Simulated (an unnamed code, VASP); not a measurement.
# HgBr (Kuzminite) in two plane-wave programs

One calculation is typed for both programs; each brings its own data sets and cutoff. How far apart do they land?

Calculated with the unnamed code; plane waves, with VASP 6.6.1 beside it; single point at PBEsol.

The database entry behind the starting cell is an old determination (1926), so it need not match the best structure at ambient conditions.

## (1) Starting point

The structure is tetragonal, space group I4/mmm (No. 139). The conventional cell has a = 4.660 Å, b = 4.660 Å, c = 11.120 Å, α = 90.00°, β = 90.00°, γ = 90.00°. Hg has 5 Br at 2.57 to 3.32 Å and 1 Hg at 2.58 Å nearest. Nearest to Br lie 5 Hg at 2.57 to 3.32 Å. Farther neighbours and most contacts between anions are not listed.

## (2) the unnamed code: single point, PBEsol

The unnamed code runs on its default PAW (the set named soft_2) files.

A single point gives forces, pressure and levels at one fixed geometry, so differences don't come from the geometry; what else differs is listed under the comparison.

Input file input.yaml:

```yaml
crystal:
  lattice:
    - [-2.33, 2.33, 5.56]
    - [2.33, -2.33, 5.56]
    - [2.33, 2.33, -5.56]
  atoms:
    - { symbol: Hg, position: [0.884, 0.884, 0.0] }
    - { symbol: Hg, position: [0.116, 0.116, 0.0] }
    - { symbol: Br, position: [0.653, 0.653, 0.0] }
    - { symbol: Br, position: [0.347, 0.347, 0.0] }
hamiltonian:
  xc: pbesol
  pseudopotentials: { kind: paw }
kpoints:
  mp_grid: { grid: [6, 6, 6] }
scf:
  occupations: { method: gaussian, width: 0.05 }
  n_extra_bands: 5
output:
  forces: true
  stress: true
  eigenvalues: true
```

On the command line:

```bash
$ dft run input.yaml --threads 2 --pin off --max-ram 4608MiB --backend cpu --events-out ev --progress --plain --runs-dir out
```

Numbers of over 12 decimals in the logs are rounded to 6 here.

Log:

```text
scf.n_extra_bands = 5 over 27 filled bands (N_el = 54.0): the run solves 32 bands
Engine: dft, aarch64-unknown-linux-gnu
Pseudopotentials: kind: paw
Pseudopotential: Hg, paw, valence charge 20, recommended cutoff 420 eV (normal), Hg.paw
Pseudopotential: Br, paw, valence charge 7, recommended cutoff 420 eV (normal), Br.paw
Functional definition: PBEsol
  exchange = pbesol_x
  correlation = pbesol_c
Crystal: 4 atoms, lattice volume = 120.739 Å³
Basis set: ecut = 420 eV, 2339 PW (Γ), exchange–correlation on 90×90×90 points (8 copies of the dense FFT grid, shifted against one another)
Bands: 32, of which v1, the nominal top of the filled ones, is band 27 counted from 1 (26 counted from 0)
Symmetry: 16 space group operations
Space group: I4/mmm (ITA 139), of the structure as read, at distance tolerance 4.9e-5 Å
k-points: 30 of 216
Non-local potential: Hg, projectors of the file, l = 0: 3, l = 1: 2, l = 2: 2, l = 3: 1
Non-local potential: Br, projectors of the file, l = 0: 2, l = 1: 2, l = 2: 2
PAW form: soft (Blöchl's): semilocal exchange-correlation on the pseudo side does not see the compensation charge
PAW frozen core: Hg, regenerated for the run's functional, and the local potential with it (the file was generated under x = pbe(κ = 0.804, μ = 0.219515), c = pbe(β = 0.066725))
PAW frozen core: Br, regenerated for the run's functional, and the local potential with it (the file was generated under x = pbe(κ = 0.804, μ = 0.219515), c = pbe(β = 0.066725))
PAW one-centre angular grid: Hg, 590 points (default); XC on 64 Gauss nodes
PAW one-centre angular grid: Br, 110 points (default); XC on 64 Gauss nodes
Initial density: superposition of atomic densities (neutral atoms: chi_scale 0, normalization atom), corrected by the library's trained network
Initial wavefunctions: pseudopotential atomic-orbital guess
Functional: x = pbesol(κ = 0.804, μ = 0.123457), c = pbesol(β = 0.046)
SCF iter   1: F=—  HF=-32810.569135 eV  |F-HF|=—  |Δ(HF+E_count)|=         —  Δρ=2.33e-3  dr2=8.47e-3  ethr=1.77e-3  ⟨swp⟩=6.9  Hψ=4208  notcnv=0
preconditioner: auto → Resta (q_TF=auto, 2.386 Å⁻¹)  ε∞=5.2  [insulator: Δε(μ)=1.879 eV  Ē_g=10.183 eV  σ=0.050 eV  W_gap=1.00  n_scr=32 (ndim 8)  ℏωp=20.8 eV  f_vac=0.083  D(μ)=0.00/eV (n_scr^D=0)  ε∞_Penn≈5.2]
SCF iter   2: F=—  HF=-32810.569247 eV  |F-HF|=—  |Δ(HF+E_count)|=   1.11e-4  Δρ=1.28e-3  dr2=2.68e-3  ethr=1.57e-5  ⟨swp⟩=2.9  Hψ=1914  notcnv=0  defer=1
SCF iter   3: F=—  HF=-32810.568803 eV  |F-HF|=—  |Δ(HF+E_count)|=   4.44e-4  Δρ=3.01e-4  dr2=1.31e-4  ethr=4.97e-6  ⟨swp⟩=2.0  Hψ=1500  notcnv=0  defer=1
SCF iter   4: F=—  HF=-32810.568812 eV  |F-HF|=—  |Δ(HF+E_count)|=   8.93e-6  Δρ=1.25e-4  dr2=2.49e-5  ethr=2.43e-7  ⟨swp⟩=2.1  Hψ=1396  notcnv=0  defer=1
SCF iter   5: F=—  HF=-32810.568762 eV  |F-HF|=—  |Δ(HF+E_count)|=   5.03e-5  Δρ=2.99e-5  dr2=1.92e-6  ethr=4.61e-8  ⟨swp⟩=2.1  Hψ=1422  notcnv=0  defer=1
SCF iter   6: F=—  HF=-32810.568765 eV  |F-HF|=—  |Δ(HF+E_count)|=   3.21e-6  Δρ=9.95e-6  dr2=1.52e-7  ethr=3.56e-9  ⟨swp⟩=2.0  Hψ=1500  notcnv=0  defer=1
SCF iter   7: F=-32810.568765 eV  HF=-32810.568765 eV  |F-HF|=5.81e-9  |Δ(HF+E_count)|=   3.41e-7  Δρ=2.42e-6  dr2=6.30e-9  ethr=1.85e-10  ⟨swp⟩=9.1  Hψ=4375  notcnv=0
SCF 1 converged in 7 iterations: F = -32810.568765 eV  dr2 = 6.30e-9
  greatest PAW one-centre occupation: 1.000 electrons in one spin orbital (limit 2), on the Hg atom at site 1 (counted from 0), in its partial waves of l = 0
SCF converged after 7 iterations
Free energy (F): -32810.568765 eV
Harris-Foulkes:  -32810.568765 eV  (|F-HF|=5.81e-9)
Internal energy: -32810.568765 eV  (E = F + TS)
E sigma→0 (E₀):  -32810.568765 eV
Fermi energy:    6.799362 eV
--- Per-component energies (eV) ---
  E_band       = -1071.868247
  E_kinetic    = 1472.510115
  E_local      = -7578.034823  (includes V_loc(G=0)·N_el)
  E_nonlocal   = 294.960021
  E_hartree    = 3189.417675
  E_xc         = -958.312836
  E_vxc        = -727.611621  (∫ρ·V_xc dr)
  E_paw        = -24008.166718  (= ΣΔE_a)
  E_vpaw       = -912.533368  (= ΣTr[D̂ρ^β])
  E_aug_tail   = 0.001783  (compensation charges beyond the density's cutoff)
  E_ewald      = -5223.785826
  E_core_change = 0.841843  (= ΣΔE_core)
  E_smearing   = -0.000000  (= −TS)
  E_closure    = -0.000000  (closes the sum)
  Σ components = -32810.568765   (vs F -32810.568765, Δ=0.00e0)
--- Forces (eV/Å), atoms counted from 1 ---
  atom   1  Hg     0.00000000    -0.00000000    -0.06312857
  atom   2  Hg     0.00000000    -0.00000000     0.06312857
  atom   3  Br     0.00000000    -0.00000000     0.10492953
  atom   4  Br    -0.00000000    -0.00000000    -0.10492953
  max |Σ_I F_I| component: 1.70e-16 eV/Å
--- Stress (GPa, compression-positive) ---
       -0.335906       0.000000      -0.000000
        0.000000      -0.335906      -0.000000
        0.000000       0.000000      -0.414731
  P = ⅓ Tr σ = -0.3622 GPa (-3.622 kbar)
--- Band table (eV; the first three rows and the last of 30) ---
  k-point 0: bands = [... 23 lower, 4.1796, 4.1796, 4.5954, 4.5954, 8.9329, 11.6457, 11.6457, 12.5532, ... 1 higher]
  k-point 1: bands = [... 23 lower, 4.0259, 4.5042, 4.9512, 5.3259, 9.1061, 10.1509, 11.0097, 12.9597, ... 1 higher]
  k-point 2: bands = [... 23 lower, 3.7173, 4.2677, 4.6606, 5.2416, 9.1746, 10.5957, 10.8846, 12.2864, ... 1 higher]
  k-point 29: bands = [... 23 lower, 3.6518, 4.9045, 4.9045, 5.0341, 8.3462, 11.2872, 12.2673, 12.9846, ... 1 higher]
```

Elapsed: 3.4 s, on 2 threads of Arm Neoverse V1, shared host; peak memory 0.44 GiB; 6.7 s of CPU time.

The run ends at a pressure of -0.36 GPa, with forces up to 0.10 eV/Å.

## (3) VASP: single point, PBEsol

The same cell, functional, mesh and smearing now go to VASP, with its own data sets and cutoff.

Lines of VASP's logs that name or quote its potential files are left out.

Input file INCAR:

```
SYSTEM = HgBr
PREC = Accurate
ENCUT = 400
EDIFF = 1E-05
NELM = 100
ISMEAR = 0
SIGMA = 0.05
LREAL = .FALSE.
ALGO = Normal
GGA = PS
NBANDS = 25
LORBIT = 11
LWAVE = .FALSE.
LCHARG = .FALSE.
KPAR = 4
```

Input file POSCAR:

```
HgBr
1.0
   -2.3300000000      2.3300000000      5.5600000000
    2.3300000000     -2.3300000000      5.5600000000
    2.3300000000      2.3300000000     -5.5600000000
Hg Br
2 2
Direct
    0.8840000000      0.8840000000      0.0000000000
    0.1160000000      0.1160000000      0.0000000000
    0.6530000000      0.6530000000      0.0000000000
    0.3470000000      0.3470000000      0.0000000000
```

Input file KPOINTS:

```
Automatic mesh
0
Gamma
6 6 6
0 0 0
```

PAW data sets: Hg and Br (PBE family, release 64).

On the command line:

```bash
$ mpirun -np 4 vasp_std
```

Log:

```text
[banner, memory and clock lines left out]
running    4 mpi-ranks, on    1 nodes
 distrk:  each k-point on    1 cores,    4 groups
 distr:  one band on    1 cores,    1 groups

 POSCAR found type information on POSCAR HgBr
 POSCAR found :  2 types and       4 ions
|                                                                             |
|               ----> ADVICE to this user running VASP <----                  |
|                                                                             |
|     You enforced a specific xc type in the INCAR file but a different       |
|     [... a line on the potential file left out ...]
|     I HOPE YOU KNOW WHAT YOU ARE DOING!                                     |
|                                                                             |

 LDA part: xc-table for (Slater+PW92), standard interpolation
 POSCAR, INCAR and KPOINTS ok, starting setup
 FFT: planning ... GRIDC
 FFT: planning ... GRID_SOFT
 FFT: planning ... GRID
 WAVECAR not read
 entering main loop
       N       E                     dE             d eps       ncg     rms          rms(c)
DAV:   1     0.231132733509E+03    0.23113E+03   -0.15334E+04  1500   0.110E+03
DAV:   2     0.550706002844E+01   -0.22563E+03   -0.21981E+03  1746   0.286E+02
DAV:   3    -0.692956971328E+01   -0.12437E+02   -0.12385E+02  1733   0.663E+01
DAV:   4    -0.702124219932E+01   -0.91672E-01   -0.91620E-01  1713   0.587E+00
DAV:   5    -0.702180096974E+01   -0.55877E-03   -0.55876E-03  1720   0.455E-01    0.888E+00
DAV:   6    -0.641340361214E+01    0.60840E+00   -0.11302E+00  1926   0.128E+01    0.658E+00
DAV:   7    -0.638511184280E+01    0.28292E-01   -0.51293E-01  1622   0.417E+00    0.305E+00
DAV:   8    -0.638143687657E+01    0.36750E-02   -0.88980E-02  1654   0.301E+00    0.487E-01
DAV:   9    -0.637887146176E+01    0.25654E-02   -0.14809E-02  1675   0.138E+00    0.152E-01
DAV:  10    -0.637887409619E+01   -0.26344E-05   -0.11897E-03  1724   0.262E-01    0.603E-02
DAV:  11    -0.637887259448E+01    0.15017E-05   -0.21611E-04  1603   0.123E-01    0.347E-02
DAV:  12    -0.637887783870E+01   -0.52442E-05   -0.35667E-05  1318   0.387E-02
   1 F= -.63788778E+01 E0= -.63788778E+01  d E =-.161931E-12
```

OUTCAR, selected parts (step 3):

```text
ion  position               nearest neighbor table
   1  0.884  0.884  0.000-   3 2.57   2 2.58   4 3.32   4 3.32   4 3.32   4 3.32
   2  0.116  0.116  0.000-   4 2.57   1 2.58   3 3.32   3 3.32   3 3.32   3 3.32
   3  0.653  0.653  0.000-   1 2.57   2 3.32   2 3.32   2 3.32   2 3.32
   4  0.347  0.347  0.000-   2 2.57   1 3.32   1 3.32   1 3.32   1 3.32

  LATTYP: Found a body centered tetragonal cell.
 ALAT       =     4.6600000000
 C/A-ratio  =     2.3862660944

 Subroutine GETGRP returns: Found 16 space group operations
 (whereof 16 operations were pure point group operations)

The static configuration has the point symmetry D_4h.

 Found     30 irreducible k-points:

   k-points           NKPTS =     30   k-points in BZ     NKDIM =     30   number of bands    NBANDS=     25

   dimension x,y,z NGX =    42 NGY =   42 NGZ =   42
   dimension x,y,z NGXF=    84 NGYF=   84 NGZF=   84

   ENCUT  =  400.0 eV  29.40 Ry    5.42 a.u.  10.54 10.54 10.54*2*pi/ulx,y,z

   NELECT =      38.0000    total number of electrons

 k-points in reciprocal lattice and weights: Automatic mesh
   0.00000000  0.00000000  0.00000000       0.005
   0.16666667 -0.00000000  0.00000000       0.037
   0.33333333 -0.00000000  0.00000000       0.037
   0.50000000 -0.00000000  0.00000000       0.019
   0.16666667  0.16666667  0.00000000       0.037
   0.33333333  0.16666667  0.00000000       0.074
   0.50000000  0.16666667  0.00000000       0.074
  -0.33333333  0.16666667 -0.00000000       0.074
  -0.16666667  0.16666667  0.00000000       0.019
[...]
-0.33333333 -0.33333333  0.33333333       0.009
   0.50000000  0.50000000  0.50000000       0.005

 average (electrostatic) potential at core
       1 -41.6857       2 -41.6857       3 -64.6172       4 -64.6172

 E-fermi :   0.2944

 k-point     1 :       0.0000    0.0000    0.0000
  band No.  band energies     occupation
    ...
     15      -2.7169      2.00000
     16      -1.6128      2.00000
     17      -1.6128      2.00000
     18      -1.1922      2.00000
     19      -1.1922      2.00000
     20       3.1238      0.00000
     21       5.8593      0.00000
     22       5.8593      0.00000
     23       6.7575      0.00000
     24       7.0624      0.00000
    ...

 k-point     2 :       0.1667   -0.0000    0.0000
  band No.  band energies     occupation
    ...
     15      -2.2895      2.00000
     16      -1.5254      2.00000
     17      -1.3298      2.00000
     18      -1.0805      2.00000
     19      -0.7007      2.00000
     20       2.9855      0.00000
     21       4.7218      0.00000
     22       5.5609      0.00000
     23       6.9350      0.00000
     24       7.4134      0.00000
    ...

 k-point     3 :       0.3333   -0.0000    0.0000
  band No.  band energies     occupation
    ...
     15      -1.6392      2.00000
     16      -1.2841      2.00000
     17      -0.9500      2.00000
     18      -0.9251      2.00000
     19      -0.0603      2.00000
     20       2.8110      0.00000
     21       3.7343      0.00000
     22       5.1818      0.00000
     23       5.9620      0.00000
     24       7.4616      0.00000
    ...

  Total       -0.3096013     -0.3096013      0.2614177      0.0000000     -0.0000000      0.0000000
  in kB       -4.1083430     -4.1083430      3.4689578      0.0000000     -0.0000000      0.0000000
  external PRESSURE =      -1.5825761 kB  Pullay stress =       0.0000000 kB

  energy-cutoff  :      400.00
  volume of cell :      120.74
      direct lattice vectors                 reciprocal lattice vectors
    -2.330000000  2.330000000  5.560000000     0.000000000  0.214592275  0.089928058
     2.330000000 -2.330000000  5.560000000     0.214592275  0.000000000  0.089928058
     2.330000000  2.330000000 -5.560000000     0.214592275  0.214592275  0.000000000

 POSITION                                       TOTAL-FORCE (eV/Angst)
 -----------------------------------------------------------------------------------
      0.00000      0.00000      9.83008        -0.000000     -0.000000     -0.120203
      0.00000      0.00000      1.28992         0.000000      0.000000      0.120203
      0.00000      0.00000      7.26136        -0.000000     -0.000000      0.039589
      0.00000      0.00000      3.85864         0.000000      0.000000     -0.039589
 -----------------------------------------------------------------------------------
    total drift:                                0.000000      0.000000     -0.000000

  FREE ENERGIE OF THE ION-ELECTRON SYSTEM (eV)
  ---------------------------------------------------
  free  energy   TOTEN  =        -6.3788778387 eV

  energy  without entropy=       -6.3788778387  energy(sigma->0) =       -6.37887784

 total charge
# of ion       s       p       d       tot
------------------------------------------
    1        0.808   0.258   9.367  10.433
    2        0.808   0.258   9.367  10.433
    3        1.613   3.175   0.018   4.806
    4        1.613   3.175   0.018   4.806
--------------------------------------------------
tot          4.842   6.866  18.769  30.477

[... 3 further parts left out ...]
```

The run ends at a pressure of -0.16 GPa, with forces up to 0.12 eV/Å.

## (4) Comparison

Known differences besides the PAW data sets themselves: the data sets hold 54 valence electrons in the unnamed code (default PAW (the set named soft_2) files) and 38 in VASP; the cutoff is 420 eV in the unnamed code and 400 eV in VASP; the unnamed code makes its cores anew for this functional, VASP keeps those of its PBE data sets; VASP leaves aspherical gradient terms in its spheres out (LASPH is not set), the unnamed code keeps them. Total energies have different zeros and are not compared.

Both answers:

```tsv
quantity	unnamed code	VASP	difference
pressure (GPa)	-0.36	-0.16	-0.20
gap on the k mesh (eV)	1.887	1.871	+0.016
```

Forces (eV/Å; atoms numbered as in POSCAR):

```tsv
atom	unnamed code x, y, z	VASP x, y, z
Hg1	0.000, 0.000, -0.063	0.000, 0.000, -0.120
Hg2	0.000, 0.000, 0.063	0.000, 0.000, 0.120
Br3	0.000, 0.000, 0.105	0.000, 0.000, 0.040
Br4	0.000, 0.000, -0.105	0.000, 0.000, -0.040
```

The forces differ by 35 meV/Å r.m.s., which is 68.6 % of the r.m.s. force of 0.05 eV/Å (both taken over all components).

## (5) Looking for the cause

The difference is large enough to ask for its cause, so further runs change the set-up of one program at a time, as the table lists.

```tsv
run	r.m.s. force difference (meV/Å)
as above	35
cores kept as stored, as VASP does, whose cores stay as stored	34
The unnamed code's larger PAW set (cutoff 1000 eV)	35
norm-conserving potentials (cutoff 898 eV)	39
```

Wall times of the further runs, in the table's order: the unnamed code 3.3 s, the unnamed code 19 s and the unnamed code 12 s, on 2 threads of Arm Neoverse V1, shared host.

## (6) Outcome

| Property | Result |
| --- | --- |
| r.m.s. force difference (single point, PBEsol) | 35 meV/Å |

In words: The r.m.s. force difference is 35 meV/Å (single point, PBEsol), beyond the 12 meV/Å picked in this series as the mark of a large difference. For single point, PBEsol: no further run halves the r.m.s. force difference; only the unnamed code's side was varied, and the unnamed code's runs with other potentials lie closer to each other than to VASP, which for this quantity points to VASP's side; this was not tested here. 2 further runs on this material are not shown. Differences of this kind measure data sets and numerical settings, not the functional's error against experiment.

[Lines on the potential files, build, host, timing and source positions are cut from VASP's logs without a mark.]

[Logs are printed without paths, hosts, clocks, repeated set-up lines and the standing remarks that a program may print on its own settings, such as how far it seeks lower states.]

[Hosts, paths, dates, database ids (printed as entryN), source tags and the programs' standing remarks are cut or masked in the printed files.]
